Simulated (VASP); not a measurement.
# BaC2 (R3m) in VASP: a series of runs

Runs on BaC2. Level: LDA. Tasks: single point.

Program: VASP 6.6.1. These are calculated values, not measurements. Logs are shortened: lines on timing, memory, paths and dates and some standing lists are left out, and cuts for length are marked.

## (1) The cell of the first run

It takes space group R3m (No. 160, trigonal). Conventional cell: a = 5.238 Å, b = 5.238 Å, c = 7.458 Å, α = 90.00°, β = 90.00°, γ = 120.00°. Ba (site symmetry 3m) is surrounded by 8 C at 3.02 to 3.17 Å. C (site symmetry 3m) is surrounded by 1 C at 1.27 Å. Around C (site symmetry 3m) lie 1 C at 1.27 Å.

The cell comes from a database or a generator and needn't be the stable form of this composition.

## (2) Single point, LDA (all C atoms moved +0.075 Å, as atom 2 along Cartesian [0 0 1])

Input file INCAR:

```
  ALGO = Normal
  EDIFF = 1E-6
  ENCUT = 520
  ISIF = 2
  ISMEAR = 0
  LASPH = T
  LCHARG = F
  LREAL = F
  LWAVE = F
  NBANDS = 16
  NELM = 80
  PREC = Accurate
  SIGMA = 0.05
```

Input file KPOINTS:

```
k-points
0
Gamma
  9 9 9
```

Input file POSCAR:

```
BaC2
1.0
    2.6188173636      1.5119749099      2.4859528344
   -2.6188173636      1.5119749099      2.4859528344
    0.0000000000     -3.0239498197      2.4859528344
Ba C
1 2
Direct
    0.0000000000      0.0000000000      0.0000000000
    0.5949935062      0.5949935062      0.5949935062
    0.4251195062      0.4251195062      0.4251195062
```

Potentials or basis: VASP PAW LDA potentials, release 64 (Ba_sv, C).

The run is started by

```
$ cat potpaw_LDA.64/Ba_sv/POTCAR potpaw_LDA.64/C/POTCAR > POTCAR
$ mpirun -np 1 vasp_std > vasp.out
```

OUTCAR:

```text
EDIFF = 1E-6
   ENCUT = 520
   ISIF = 2
   ISMEAR = 0
   LASPH = T
   LREAL = F
   NELM = 80
   PREC = Accurate

 ion  position               nearest neighbor table
   1  0.000  0.000  0.000-   2 3.02   2 3.07   2 3.07   2 3.07   3 3.10   3 3.10   3 3.10   3 3.17

   2  0.595  0.595  0.595-   3 1.27   1 3.02   1 3.07   1 3.07   1 3.07
   3  0.425  0.425  0.425-   2 1.27   1 3.10   1 3.10   1 3.10   1 3.17

  LATTYP: Found a trigonal (rhomboedric) cell.
 ALAT       =     3.9146179899
 COS(alpha) =     0.1049204312

  Lattice vectors:

 A1 = (   2.6188173636,   1.5119749099,   2.4859528344)
 A2 = (  -2.6188173636,   1.5119749099,   2.4859528344)
 A3 = (   0.0000000000,  -3.0239498197,   2.4859528344)

Analysis of symmetry for initial positions (statically):
=====================================================================
 Subroutine PRICEL returns:
 Original cell was already a primitive cell.

 Routine SETGRP: Setting up the symmetry group for a
 trigonal (rhombohedral) supercell.

 Subroutine GETGRP returns: Found  6 space group operations
 (whereof  6 operations were pure point group operations)
 out of a pool of 12 trial point group operations.

The static configuration has the point symmetry C_3v.

Analysis of symmetry for dynamics (positions and initial velocities):
=====================================================================
 Subroutine PRICEL returns:
 Original cell was already a primitive cell.

 Routine SETGRP: Setting up the symmetry group for a
 trigonal (rhombohedral) supercell.

 Subroutine GETGRP returns: Found  6 space group operations
 (whereof  6 operations were pure point group operations)
 out of a pool of 12 trial point group operations.

The dynamic configuration has the point symmetry C_3v.

 Subroutine INISYM returns: Found  6 space group operations
 (whereof  6 operations are pure point group operations),
 and found     1 'primitive' translations

----------------------------------------------------------------------------------------

                                     Primitive cell

  volume of cell :      59.0601

  direct lattice vectors                    reciprocal lattice vectors
     2.618817364  1.511974910  2.485952834     0.190925876  0.110231106  0.134086749
    -2.618817364  1.511974910  2.485952834    -0.190925876  0.110231106  0.134086749
     0.000000000 -3.023949820  2.485952834     0.000000000 -0.220462212  0.134086749

  length of vectors
     3.914617990  3.914617990  3.914617990     0.258036515  0.258036515  0.258036515

  position of ions in fractional coordinates (direct lattice)
     0.000000000  0.000000000  0.000000000
     0.594993506  0.594993506  0.594993506
     0.425119506  0.425119506  0.425119506

  ion indices of the primitive-cell ions
   primitive index   ion index
                 1           1
                 2           2
                 3           3

----------------------------------------------------------------------------------------

 KPOINTS: k-points

Automatic generation of k-mesh.
 Grid dimensions read from file:
 generate k-points for:    9    9    9

 Generating k-lattice:

  Cartesian coordinates                     Fractional coordinates (reciprocal lattice)
     0.021213986  0.012247901  0.014898528     0.111111111  0.000000000  0.000000000
    -0.021213986  0.012247901  0.014898528     0.000000000  0.111111111  0.000000000
     0.000000000 -0.024495801  0.014898528     0.000000000  0.000000000  0.111111111

  Length of vectors
     0.028670724  0.028670724  0.028670724

  Shift w.r.t. Gamma in fractional coordinates (k-lattice)
     0.000000000  0.000000000  0.000000000

 Subroutine IBZKPT returns following result:
 ===========================================

 Found     85 irreducible k-points:

 Following reciprocal coordinates:
            Coordinates               Weight
  0.000000  0.000000  0.000000      1.000000
  0.111111 -0.000000  0.000000      6.000000
  0.222222 -0.000000  0.000000      6.000000
  0.333333 -0.000000  0.000000      6.000000
  0.444444 -0.000000  0.000000      6.000000
  0.111111  0.111111  0.000000      6.000000
[... 16 lines left out ...]
 -0.333333  0.333333  0.000000      6.000000
  0.444444  0.444444  0.000000      6.000000
 [... further k-points ...]
   k-points           NKPTS =     85   k-points in BZ     NKDIM =     85   number of bands    NBANDS=     16
   number of dos      NEDOS =    301   number of ions     NIONS =      3
   total plane-waves  NPLWV =  27000
   dimension x,y,z NGX =    30 NGY =   30 NGZ =   30
   dimension x,y,z NGXF=    60 NGYF=   60 NGZF=   60
   ions per type =               1   2
   NGX,Y,Z   is equivalent  to a cutoff of  12.74, 12.74, 12.74 a.u.
   NGXF,Y,Z  is equivalent  to a cutoff of  25.48, 25.48, 25.48 a.u.
 SYSTEM =  unknown system
   PREC   = accura    normal or accurate (medium, high low for compatibility)
   ISTART =      0    job   : 0-new  1-cont  2-samecut
   ICHARG =      2    charge: 1-file 2-atom 10-const
   ISPIN  =      1    spin polarized calculation?
   LNONCOLLINEAR =      F non collinear calculations
   LSORBIT =      F    spin-orbit coupling
   LASPH  =      T    aspherical Exc in radial PAW
   ENCUT  =  520.0 eV  38.22 Ry    6.18 a.u.   7.28  7.28  7.28*2*pi/ulx,y,z
   NELM   =     80;   NELMIN=  2; NELMDL= -5     # of ELM steps
   EDIFF  = 0.1E-05   stopping-criterion for ELM
   LREAL  =      F    real-space projection
   EDIFFG = 0.1E-04   stopping-criterion for IOM
   NSW    =      0    number of steps for IOM
   IBRION =     -1    ionic relax: 0-MD 1-quasi-New 2-CG
   NFREE  =      0    steps in history (QN), initial steepest desc. (CG)
   ISIF   =      2    stress and relaxation
   ISYM   =      2    0-nonsym 1-usesym 2-fastsym
   POTIM  = 0.5000    time-step for ionic-motion
   TEBEG  =    0.0;   TEEND  =   0.0 temperature during run
   PSTRESS=    0.0 pullay stress
   NELECT =      18.0000    total number of electrons
   NUPDOWN=      -1.0000    fix difference up-down
   EMIN   =  10.00;   EMAX   =-10.00  energy-range for DOS
   EFERMI =   0.00;   METHOD = LEGACY
   ISMEAR =     0;   SIGMA  =   0.05  broadening in eV -4-tet -1-fermi 0-gaus
   EFERMI_NEDOS =   21; number of points for ismear=-14 and -15
   IALGO  =     38    algorithm
   IMIX   =      4    mixing-type and parameters
     AMIX     =   0.40;   BMIX     =  1.00
     AMIX_MAG =   1.60;   BMIX_MAG =  1.00
  volume/ion in A,a.u.               =      19.69       132.85
  Fermi-wavevector in a.u.,A,eV,Ry     =   1.101711  2.081932 16.514305  1.213767
  Thomas-Fermi vector in A             =   2.238143
   LORBIT       =      0    0 simple, 1 ext, 2 COOP (PROOUT), +10 PAW based schemes
   GGA     = CA    functional components
   LHFCALC =     F    Hartree Fock is set to
   AEXX    =    0.0000 exact exchange contribution
   IVDW    =     0    specifies the selected vdW correction
   LEPSILON=     F    determine dielectric tensor
   LRPA    =     F    only Hartree local field effects (RPA)
 non-spin polarized calculation
 Gauss-broadening in eV      SIGMA  =   0.05
  energy-cutoff  :      520.00
  volume of cell :       59.06
 maximum number of plane-waves:      1608
 NGX is ok and might be reduce to    30
   NGX = 15   NGY = 15   NGZ = 15

 number of electron      18.0000002 magnetization

 Free energy of the ion-electron system (eV)
  ---------------------------------------------------
  ext. energy  EPLUGINS =         0.00000000
  ---------------------------------------------------
  free energy    TOTEN  =       -21.69679484 eV

  energy without entropy =      -21.69679484  energy(sigma->0) =      -21.69679484

 E-fermi :   1.8594     XC(G=0):  -9.7458

 val. band max:        1.6063093955   @ k =  -0.4444   0.4444   0.4444
 cond. band min:       2.8582896088   @ k =   0.0000   0.0000   0.0000
 fundamental gap:      1.2519802132
 Fermi energy:         1.8594248399

 k-point     1 :       0.0000    0.0000    0.0000
  band No.  band energies     occupation
      1     -25.0642      2.00000
      2     -10.8403      2.00000
      3      -9.9803      2.00000
      4      -9.9803      2.00000
      5      -9.8623      2.00000
      6      -0.7884      2.00000
[... 8 lines left out ...]
     15       8.9332      0.00000
     16      10.8439      0.00000

 k-point     2 :       0.1111   -0.0000    0.0000
  band No.  band energies     occupation
      1     -25.0554      2.00000
      2     -10.9752      2.00000
      3      -9.9686      2.00000
      4      -9.8996      2.00000
      5      -9.8588      2.00000
      6      -1.1495      2.00000
[... 8 lines left out ...]
     15       8.8104      0.00000
     16      10.4294      0.00000

 k-point     3 :       0.2222   -0.0000    0.0000
  band No.  band energies     occupation
      1     -25.0330      2.00000
      2     -11.2601      2.00000
      3      -9.9384      2.00000
      4      -9.8763      2.00000
      5      -9.7150      2.00000
      6      -1.6938      2.00000
[... 8 lines left out ...]
     15       8.9740      0.00000
     16       9.5899      0.00000

 k-point     4 :       0.3333   -0.0000    0.0000
  band No.  band energies     occupation
      1     -25.0072      2.00000
      2     -11.5367      2.00000
      3      -9.9035      2.00000
      4      -9.8750      2.00000
      5      -9.5564      2.00000
      6      -2.1668      2.00000
[... 8 lines left out ...]
     15       8.8852      0.00000
     16       9.4954      0.00000
[... 324 lines left out ...]
 k-point    22 :      -0.4444    0.3333    0.0000
  band No.  band energies     occupation
      1     -24.9379      2.00000
      2     -11.2290      2.00000
      3     -10.5740      2.00000
      4      -9.9803      2.00000
      5      -9.7727      2.00000
      6      -1.7691      2.00000
[... 8 lines left out ...]
     15       9.7116      0.00000
     16      10.0808      0.00000

 k-point    23 :      -0.3333    0.3333    0.0000
  band No.  band energies     occupation
      1     -24.9531      2.00000
      2     -11.3092      2.00000
      3     -10.5657      2.00000
      4      -9.7999      2.00000
      5      -9.7305      2.00000
      6      -1.6361      2.00000
[... 8 lines left out ...]
     15       9.3543      0.00000
     16       9.7358      0.00000

 k-point    24 :       0.4444    0.4444    0.0000
  band No.  band energies     occupation
      1     -24.9230      2.00000
      2     -10.9229      2.00000
      3     -10.6093      2.00000
      4     -10.4340      2.00000
      5      -9.7658      2.00000
      6      -1.7688      2.00000
[... 8 lines left out ...]
     15       9.8553      0.00000
     16      10.7098      0.00000

 [... further k-points ...]

------------------------ aborting loop because EDIFF is reached ----------------------------------------

  FORCE on cell =-STRESS in cart. coord.  units (eV):
  Direction    XX          YY          ZZ          XY          YZ          ZX
  --------------------------------------------------------------------------------------
  -------------------------------------------------------------------------------------
  Total       -1.5182481     -1.5182481     -1.8981180      0.0000000     -0.0000000      0.0000000
  in kB      -41.1869288    -41.1869288    -51.4920115      0.0000000     -0.0000000      0.0000000
  external PRESSURE =     -44.6219563 kB  Pullay stress =       0.0000000 kB

 VOLUME and BASIS-vectors are now :
 -----------------------------------------------------------------------------
  energy-cutoff  :      520.00
  volume of cell :       59.06
      direct lattice vectors                 reciprocal lattice vectors
     2.618817364  1.511974910  2.485952834     0.190925876  0.110231106  0.134086749
    -2.618817364  1.511974910  2.485952834    -0.190925876  0.110231106  0.134086749
     0.000000000 -3.023949820  2.485952834     0.000000000 -0.220462212  0.134086749

 POSITION                                       TOTAL-FORCE (eV/Angst)
 -----------------------------------------------------------------------------------
      0.00000      0.00000      0.00000         0.000000      0.000000      0.117184
      0.00000      0.00000      4.43738         0.000000     -0.000000     -0.457609
      0.00000      0.00000      3.17048         0.000000      0.000000      0.340425
 -----------------------------------------------------------------------------------
    total drift:                                0.000000      0.000000      0.000065

  FREE ENERGIE OF THE ION-ELECTRON SYSTEM (eV)
  ---------------------------------------------------
  free  energy   TOTEN  =       -21.6967948363 eV

  energy  without entropy=      -21.6967948363  energy(sigma->0) =      -21.69679484
```

Wall time 92 s (1 thread of AMD EPYC 7R43 (Zen 3), shared host); peak memory 0.17 GiB.

Results:

* Free energy: -21.6968 eV
* Pressure: -4.5 GPa
* Largest force: 0.458 eV/Å
* Band gap on the k mesh: 1.25 eV, indirect (least direct gap 2.14 eV)

Forces in eV/Å, atoms in the order of the input:
```
Ba   0.000  0.000  0.117
C    0.000  0.000 -0.458
C    0.000  0.000  0.340
```

Stress tensor (GPa, compression positive):
```
-4.12  0.00  0.00
 0.00 -4.12  0.00
 0.00  0.00 -5.15
```

Caveat: spin-orbit coupling is left out, which moves the levels of the heavy elements; an odd mesh through Γ misses points on the zone boundary, where band edges often lie.

## (3) Single point, LDA (all C atoms moved +0.025 Å, as atom 2 along Cartesian [0 0 1])

Input file INCAR:

```
SYSTEM = BaC2
PREC = Accurate ; ENCUT = 520
EDIFF = 1E-7 ; ISMEAR = 0
SIGMA = 0.05 ; LREAL = .FALSE.
LASPH = .TRUE. ; NELM = 100
ALGO = Fast ; ISIF = 2
LWAVE = .FALSE. ; LCHARG = .FALSE.
GGA = CA ; NBANDS = 16
```

Input file KPOINTS:

```
Automatic mesh
0
G
  9 9 9
  0 0 0
```

Input file POSCAR:

```
BaC2
1.0
    2.6188173636      1.5119749099      2.4859528344
   -2.6188173636      1.5119749099      2.4859528344
    0.0000000000     -3.0239498197      2.4859528344
Ba C
1 2
Direct
    0.0000000000      0.0000000000      0.0000000000
    0.5882891687      0.5882891687      0.5882891687
    0.4184151687      0.4184151687      0.4184151687
```

Potentials or basis: VASP PAW LDA potentials, release 64 (Ba_sv, C).

The run is started by

```
$ cat potpaw_LDA.64/Ba_sv/POTCAR potpaw_LDA.64/C/POTCAR > POTCAR
$ mpirun -np 1 vasp_std > vasp.out
```

OUTCAR:

```text
SYSTEM = BaC2
   PREC = Accurate
   ENCUT = 520
   EDIFF = 1E-7
   ISMEAR = 0
   LREAL = .FALSE.
   LASPH = .TRUE.
   NELM = 100
   ISIF = 2
   GGA = CA

 ion  position               nearest neighbor table
   1  0.000  0.000  0.000-   2 3.07   2 3.08   2 3.08   2 3.08   3 3.09   3 3.09   3 3.09   3 3.12

   2  0.588  0.588  0.588-   3 1.27   1 3.07   1 3.08   1 3.08   1 3.08
   3  0.418  0.418  0.418-   2 1.27   1 3.09   1 3.09   1 3.09   1 3.12

  LATTYP: Found a trigonal (rhomboedric) cell.
 ALAT       =     3.9146179899
 COS(alpha) =     0.1049204312

  Lattice vectors:

[... 650 lines left out ...]
  FORCE on cell =-STRESS in cart. coord.  units (eV):
  Direction    XX          YY          ZZ          XY          YZ          ZX
  --------------------------------------------------------------------------------------
  -------------------------------------------------------------------------------------
  Total       -1.5182227     -1.5182227     -1.9631561      0.0000000     -0.0000000      0.0000000
  in kB      -41.1862380    -41.1862380    -53.2563610      0.0000000     -0.0000000      0.0000000
  external PRESSURE =     -45.2096123 kB  Pullay stress =       0.0000000 kB

 VOLUME and BASIS-vectors are now :
 -----------------------------------------------------------------------------
  energy-cutoff  :      520.00
  volume of cell :       59.06
      direct lattice vectors                 reciprocal lattice vectors
     2.618817364  1.511974910  2.485952834     0.190925876  0.110231106  0.134086749
    -2.618817364  1.511974910  2.485952834    -0.190925876  0.110231106  0.134086749
     0.000000000 -3.023949820  2.485952834     0.000000000 -0.220462212  0.134086749

 POSITION                                       TOTAL-FORCE (eV/Angst)
 -----------------------------------------------------------------------------------
      0.00000      0.00000      0.00000         0.000000      0.000000      0.038368
      0.00000      0.00000      4.38738         0.000000     -0.000000     -0.410593
      0.00000      0.00000      3.12048         0.000000      0.000000      0.372225
 -----------------------------------------------------------------------------------
    total drift:                                0.000000     -0.000000      0.000048

  FREE ENERGIE OF THE ION-ELECTRON SYSTEM (eV)
  ---------------------------------------------------
  free  energy   TOTEN  =       -21.7006665511 eV

  energy  without entropy=      -21.7006665511  energy(sigma->0) =      -21.70066655
```

stdout:

```text
POSCAR found type information on POSCAR BaC
 POSCAR found :  2 types and       3 ions
 scaLAPACK will be used
 LDA part: xc-table for (Slater(with rela. corr.)+CA(PZ))
 , standard interpolation
 POSCAR, INCAR and KPOINTS ok, starting setup
 FFT: planning ... GRIDC
 FFT: planning ... GRID_SOFT
 FFT: planning ... GRID
 WAVECAR not read
 entering main loop
WARNING in EDDRMM: call to ZHEGV failed, returncode =   6  3     10
WARNING in EDDRMM: call to ZHEGV failed, returncode =   8  4      9
WARNING in EDDRMM: call to ZHEGV failed, returncode =   8  4     12
WARNING in EDDRMM: call to ZHEGV failed, returncode =   8  4     12
WARNING in EDDRMM: call to ZHEGV failed, returncode =   8  4     12
WARNING in EDDRMM: call to ZHEGV failed, returncode =   8  4     10
WARNING in EDDRMM: call to ZHEGV failed, returncode =   6  3      9
WARNING in EDDRMM: call to ZHEGV failed, returncode =   8  4     11
WARNING in EDDRMM: call to ZHEGV failed, returncode =   8  4     10
 num prob RMM:  18    -0.217006665167E+02   -0.94898E-07   -0.10232E-06  3719   0.326E-03    0.574E-04
 num prob  num prob  num prob  num prob  num prob  num prob WARNING in EDDRMM: call to ZHEGV failed, returncode =   6  3      9
```

Run time: 2.5 min. Hardware: 1 thread of AMD EPYC 7R43 (Zen 3), shared host; peak memory 0.16 GiB.

Results:

```yaml
Free_energy: -21.7007 eV
Pressure: -4.5 GPa
Largest_force: 0.411 eV/Å
Band_gap_on_the_k_mesh: 1.24 eV, indirect (least direct gap 2.12 eV)
```

Forces on the atoms (eV/Å):
```
Ba   0.000  0.000  0.038
C    0.000  0.000 -0.411
C    0.000  0.000  0.372
```

Caveat: spin-orbit coupling is left out, which moves the levels of the heavy elements; an odd mesh through Γ misses points on the zone boundary, where band edges often lie.

[end of part 1 of 2]
